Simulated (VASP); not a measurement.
# PbO (Litharge) (P4/nmm) in VASP: dielectric tensor with PBE

Aim: the dielectric tensor of PbO (Litharge) with PBE.

All numbers are computed with VASP 6.6.1; they aren't measurements. Logs are shortened: lines on timing, memory, paths and dates and some standing lists are left out, and cuts for length are marked.

**1. Starting point**

The structure is tetragonal, space group P4/nmm (No. 129). Conventional cell: a = 3.978 Å, b = 3.978 Å, c = 5.026 Å, α = 90.00°, β = 90.00°, γ = 90.00°. Pb (site symmetry 4mm) has 4 O at 2.31 Å as nearest neighbours. O (site symmetry -4m2) has 4 Pb at 2.31 Å as nearest neighbours.

**2. Dielectric tensor, PBE**

Input file INCAR:

```
  PREC = Accurate
  ENCUT = 520
  EDIFF = 1E-8
  ISMEAR = 0
  SIGMA = 0.01
  LREAL = False
  LASPH = True
  NELM = 80
  ALGO = Normal
  ISIF = 2
  LWAVE = False
  LCHARG = False
  GGA = PE
  LEPSILON = True
```

Input file KPOINTS:

```
Automatic mesh
0
Gamma
  6 6 5
```

Input file POSCAR:

```
PbO
1.0
    3.9776877762      0.0000000000      0.0000000000
    0.0000000000      3.9776877762      0.0000000000
    0.0000000000      0.0000000000      5.0259000000
Pb O
2 2
Direct
    0.0000000000      0.5000000000      0.7655000000
    0.5000000000      0.0000000000      0.2345000000
    0.5000000000      0.5000000000      0.0000000000
    0.0000000000      0.0000000000      0.0000000000
```

Potentials or basis: VASP PAW PBE potentials, release 64 (Pb_d, O).

Launch:

```bash
> cat potpaw_PBE.64/Pb_d/POTCAR potpaw_PBE.64/O/POTCAR > POTCAR
> mpirun -np 1 vasp_std > vasp.out
```

OUTCAR:

```text
PREC = Accurate
   ENCUT = 520
   EDIFF = 1E-8
   ISMEAR = 0
   LREAL = False
   LASPH = True
   NELM = 80
   ISIF = 2
   GGA = PE
   LEPSILON = True

 ion  position               nearest neighbor table
   1  0.000  0.500  0.766-   3 2.31   4 2.31   4 2.31   3 2.31   2 3.67   2 3.67   2 3.67   2 3.67
                             2 3.88   2 3.88   2 3.88   2 3.88
   2  0.500  0.000  0.234-   3 2.31   4 2.31   3 2.31   4 2.31   1 3.67   1 3.67   1 3.67   1 3.67
                             1 3.88   1 3.88   1 3.88   1 3.88
   3  0.500  0.500  0.000-   1 2.31   2 2.31   2 2.31   1 2.31
   4  0.000  0.000  0.000-   1 2.31   2 2.31   1 2.31   2 2.31

  LATTYP: Found a simple tetragonal cell.
 ALAT       =     3.9776877762
 C/A-ratio  =     1.2635230020

  Lattice vectors:

 A1 = (   3.9776877762,   0.0000000000,   0.0000000000)
 A2 = (   0.0000000000,   3.9776877762,   0.0000000000)
 A3 = (   0.0000000000,   0.0000000000,   5.0259000000)

Analysis of symmetry for initial positions (statically):
=====================================================================
 Subroutine PRICEL returns:
 Original cell was already a primitive cell.

 Routine SETGRP: Setting up the symmetry group for a
 simple tetragonal supercell.

 Subroutine GETGRP returns: Found 16 space group operations
 (whereof  8 operations were pure point group operations)
 out of a pool of 16 trial point group operations.

The static configuration has the point symmetry D_2d.
 The point group associated with its full space group is D_4h.

Analysis of symmetry for dynamics (positions and initial velocities):
=====================================================================
 Subroutine PRICEL returns:
 Original cell was already a primitive cell.

 Routine SETGRP: Setting up the symmetry group for a
 simple tetragonal supercell.

 Subroutine GETGRP returns: Found 16 space group operations
 (whereof  8 operations were pure point group operations)
 out of a pool of 16 trial point group operations.

The dynamic configuration has the point symmetry D_2d.
 The point group associated with its full space group is D_4h.

 Subroutine INISYM returns: Found 16 space group operations
 (whereof  8 operations are pure point group operations),
 and found     1 'primitive' translations

----------------------------------------------------------------------------------------

[... 819 lines left out ...]
 -----------------------------------------------------------------------------------
    total drift:                                0.000000      0.000000     -0.000000

  FREE ENERGIE OF THE ION-ELECTRON SYSTEM (eV)
  ---------------------------------------------------
  free  energy   TOTEN  =       -21.4140556172 eV

  energy  without entropy=      -21.4140556172  energy(sigma->0) =      -21.41405562

 HEAD OF MICROSCOPIC STATIC DIELECTRIC TENSOR (INDEPENDENT PARTICLE, excluding Hartree and local field effects)
 ------------------------------------------------------
           7.116479     0.000000     0.000000
           0.000000     7.116479    -0.000000
           0.000000    -0.000000     6.493359
 ------------------------------------------------------

 Free energy of the ion-electron system (eV)
  ---------------------------------------------------
  ---------------------------------------------------
  free energy    TOTEN  =        -1.36454408 eV

  energy without entropy =       -1.36454408

------------------------ aborting loop because EDIFF is reached ----------------------------------------

--------------------------------------- Ionic step        2  -------------------------------------------

------------------------ aborting loop because EDIFF is reached ----------------------------------------

--------------------------------------- Ionic step        3  -------------------------------------------

 Free energy of the ion-electron system (eV)
  ---------------------------------------------------
  ---------------------------------------------------
  free energy    TOTEN  =        -1.22452858 eV

  energy without entropy =       -1.22452858

------------------------ aborting loop because EDIFF is reached ----------------------------------------

 PIEZOELECTRIC TENSOR FIELD DIRECTION 3  (e Angst)
 -----------------------------------------------------------------------------
     0.01417  0.00000  0.00000           ( -0.00002  0.00000  0.00000)
     0.00000  0.01417  0.00000           (  0.00000 -0.00002  0.00000)
     0.00000  0.00000 -0.02491           (  0.00000  0.00000 -0.00001)

 PIEZOELECTRIC TENSOR FIELD DIRECTION 3  (C/m^2)
 -----------------------------------------------------------------------------
     0.00286  0.00000  0.00000
     0.00000  0.00286  0.00000
     0.00000  0.00000 -0.00502

 MACROSCOPIC STATIC DIELECTRIC TENSOR (including local field effects in DFT)
 ------------------------------------------------------
           6.663045     0.000000     0.000000
           0.000000     6.663045     0.000000
           0.000000     0.000000     6.092991
 ------------------------------------------------------

 PIEZOELECTRIC TENSOR (including local field effects)  for field in x, y, z        (e  Angst)
          XX          YY          ZZ          XY          YZ          ZX
  --------------------------------------------------------------------------------
  x     0.00000     0.00000     0.00000     0.00000     0.00000     0.00000
  y     0.00000     0.00000     0.00000     0.00000     0.00000     0.00000
  z     0.00000     0.00000     0.00000     0.00000     0.00000     0.00000

 PIEZOELECTRIC TENSOR (including local field effects)  for field in x, y, z        (C/m^2)
          XX          YY          ZZ          XY          YZ          ZX
  --------------------------------------------------------------------------------
  x     0.00000     0.00000     0.00000     0.00000     0.00000     0.00000
  y     0.00000     0.00000     0.00000     0.00000     0.00000     0.00000
  z     0.00000     0.00000     0.00000     0.00000     0.00000     0.00000

 BORN EFFECTIVE CHARGES (including local field effects) (in |e|, cummulative output)
 ---------------------------------------------------------------------------------
 ion    1
    1     3.16085     0.00000     0.00000
    2     0.00000     3.16085     0.00000
    3     0.00000     0.00000     2.28151
 ion    2
    1     3.16085     0.00000     0.00000
    2     0.00000     3.16085     0.00000
    3     0.00000     0.00000     2.28151
 ion    3
    1    -3.16085     0.00000    -0.00000
    2     0.00000    -3.16085     0.00000
    3     0.00000     0.00000    -2.28151
 ion    4
    1    -3.16085     0.00000     0.00000
    2     0.00000    -3.16085     0.00000
    3     0.00000     0.00000    -2.28151
```

OSZICAR:

```text
N       E                     dE             d eps       ncg     rms          rms(c)
DAV:   1     0.453460878630E+03    0.45346E+03   -0.20274E+04  1440   0.198E+03
[... 12 lines left out ...]
RMM:   9    -0.122450133028E+01    0.15553E-03    0.13804E-04  2294   0.584E-02    0.164E-03
RMM:  10    -0.122453895133E+01   -0.37621E-04   -0.39496E-06  2454   0.235E-02    0.107E-03
RMM:  11    -0.122453531347E+01    0.36379E-05    0.10545E-05  2299   0.138E-02    0.463E-04
RMM:  12    -0.122453128150E+01    0.40320E-05   -0.61354E-06  2349   0.496E-03    0.210E-04
RMM:  13    -0.122453159165E+01   -0.31015E-06    0.23390E-06  2533   0.216E-03    0.598E-05
RMM:  14    -0.122453000292E+01    0.15887E-05    0.53394E-06  2406   0.854E-04    0.433E-05
RMM:  15    -0.122452968030E+01    0.32262E-06    0.34244E-07  2286   0.407E-04    0.234E-05
RMM:  16    -0.122452858298E+01    0.10973E-05    0.26451E-06  1976   0.243E-04    0.718E-06
```

stdout:

```text
POSCAR found type information on POSCAR PbO
 POSCAR found :  2 types and       4 ions
 scaLAPACK will be used
 LDA part: xc-table for (Slater+PW92), standard interpolation
 POSCAR, INCAR and KPOINTS ok, starting setup
 FFT: planning ... GRIDC
 FFT: planning ... GRID_SOFT
[... 101 lines left out ...]
 onal to |phi(0)> (1.287803295365597E-004,1.264092996944299E-014)
 LRF_COMMUTATOR internal error: the vector H(1)-e(1) S(1) |phi(0)> is not orthog
 onal to |phi(0)> (-1.066623210930762E-004,5.176414852314792E-015)
 LRF_COMMUTATOR internal error: the vector H(1)-e(1) S(1) |phi(0)> is not orthog
 onal to |phi(0)> (1.066623199736383E-004,-2.012279232133096E-016)
 LRF_COMMUTATOR internal error: the vector H(1)-e(1) S(1) |phi(0)> is not orthog
 onal to |phi(0)> (-1.338246898576756E-004,-4.024558464266192E-016)
 LRF_COMMUTATOR internal error: the vector H(1)-e(1) S(1) |phi(0)> is not orthog
 onal to |phi(0)> (1.338246898813233E-004,5.537237335317968E-015)
 LRF_COMMUTATOR inter
```

It took 8.5 min on 1 thread of Intel Xeon Platinum 8488C (Sapphire Rapids), shared host; peak memory 0.4 GiB.

What came out:

| Quantity | Value |
| --- | --- |
| Band gap on the k mesh | 1.27 eV, indirect (least direct gap 2.32 eV) |
| Electronic dielectric tensor (diagonal) | 6.66, 6.66, 6.09 |
| Born charges (mean of the diagonal) | Pb +2.87; O -2.87 e |

Levels at points of the mesh, in eV from the valence-band top:
```tsv
k point	band 18	band 19	band 20	band 21	band 22	band 23
(0.00, 0.00, 0.00)	-1.70	-1.70	0.00	2.36	5.44	5.71
(0.50, 0.00, 0.00)	-3.05	-1.64	-1.64	3.41	3.41	6.55
(0.50, 0.50, 0.00)	-1.64	-1.07	-1.07	1.27	1.27	5.33
```

Electronic dielectric tensor:
```
6.66 0.00 0.00
0.00 6.66 0.00
0.00 0.00 6.09
```

Born effective charge tensors (e):
atom 1, Pb
```
3.16 0.00 0.00
0.00 3.16 0.00
0.00 0.00 2.28
```
atom 2, Pb
```
3.16 0.00 0.00
0.00 3.16 0.00
0.00 0.00 2.28
```
atom 3, O
```
-3.16  0.00  0.00
 0.00 -3.16  0.00
 0.00  0.00 -2.28
```
atom 4, O
```
-3.16  0.00  0.00
 0.00 -3.16  0.00
 0.00  0.00 -2.28
```

Caveat: spin-orbit coupling is left out, which as a rule narrows the gap of such compounds by several tenths of an eV; an odd mesh through Γ misses points on the zone boundary, where band edges often lie.
